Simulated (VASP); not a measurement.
Input of a VASP 6.6.1 run:

The input INCAR:

```
SYSTEM = LiBi
PREC = Accurate ; ENCUT = 520
EDIFF = 1E-6 ; ISMEAR = 0
SIGMA = 0.1 ; LREAL = .False.
LASPH = .True. ; NELM = 100
ALGO = Normal ; ISIF = 2
LWAVE = .False. ; LCHARG = .False.
GGA = CA ; NBANDS = 16
```

The input KPOINTS:

```
Automatic mesh
0
Gamma
  6 6 4
  0 0 0
```

Contents of POSCAR:

```
LiBi
1.0
    3.3205900300      0.0000000000      0.0000000000
    0.0000000000      3.3205900300      0.0000000000
    0.0000000000      0.0000000000      4.3197881600
Li Bi
1 1
Direct
    0.5000000000      0.5000000000      0.5000000000
    0.0000000000      0.0000000000      0.0000000000
```

Potentials or basis: VASP PAW LDA potentials, release 64 (Li_sv, Bi_d).

Command:

```bash
$ cat potpaw_LDA.64/Li_sv/POTCAR potpaw_LDA.64/Bi_d/POTCAR > POTCAR
$ mpirun -np 1 vasp_std > vasp.out
```

(1) Predict the band gap on the k mesh.

Answers

(1) none (metal or under the smearing width).

Caveat: the k mesh is coarse (spacing up to 0.36 Å⁻¹), so the values aren't converged; spin-orbit coupling is left out, which moves the levels of the heavy elements.

Time and hardware: the LDA single point behind this (2 atoms in its input) needed 13 s of wall time on one MPI rank of AMD EPYC 7R13 (Zen 3). The host was shared, so the time is rough.
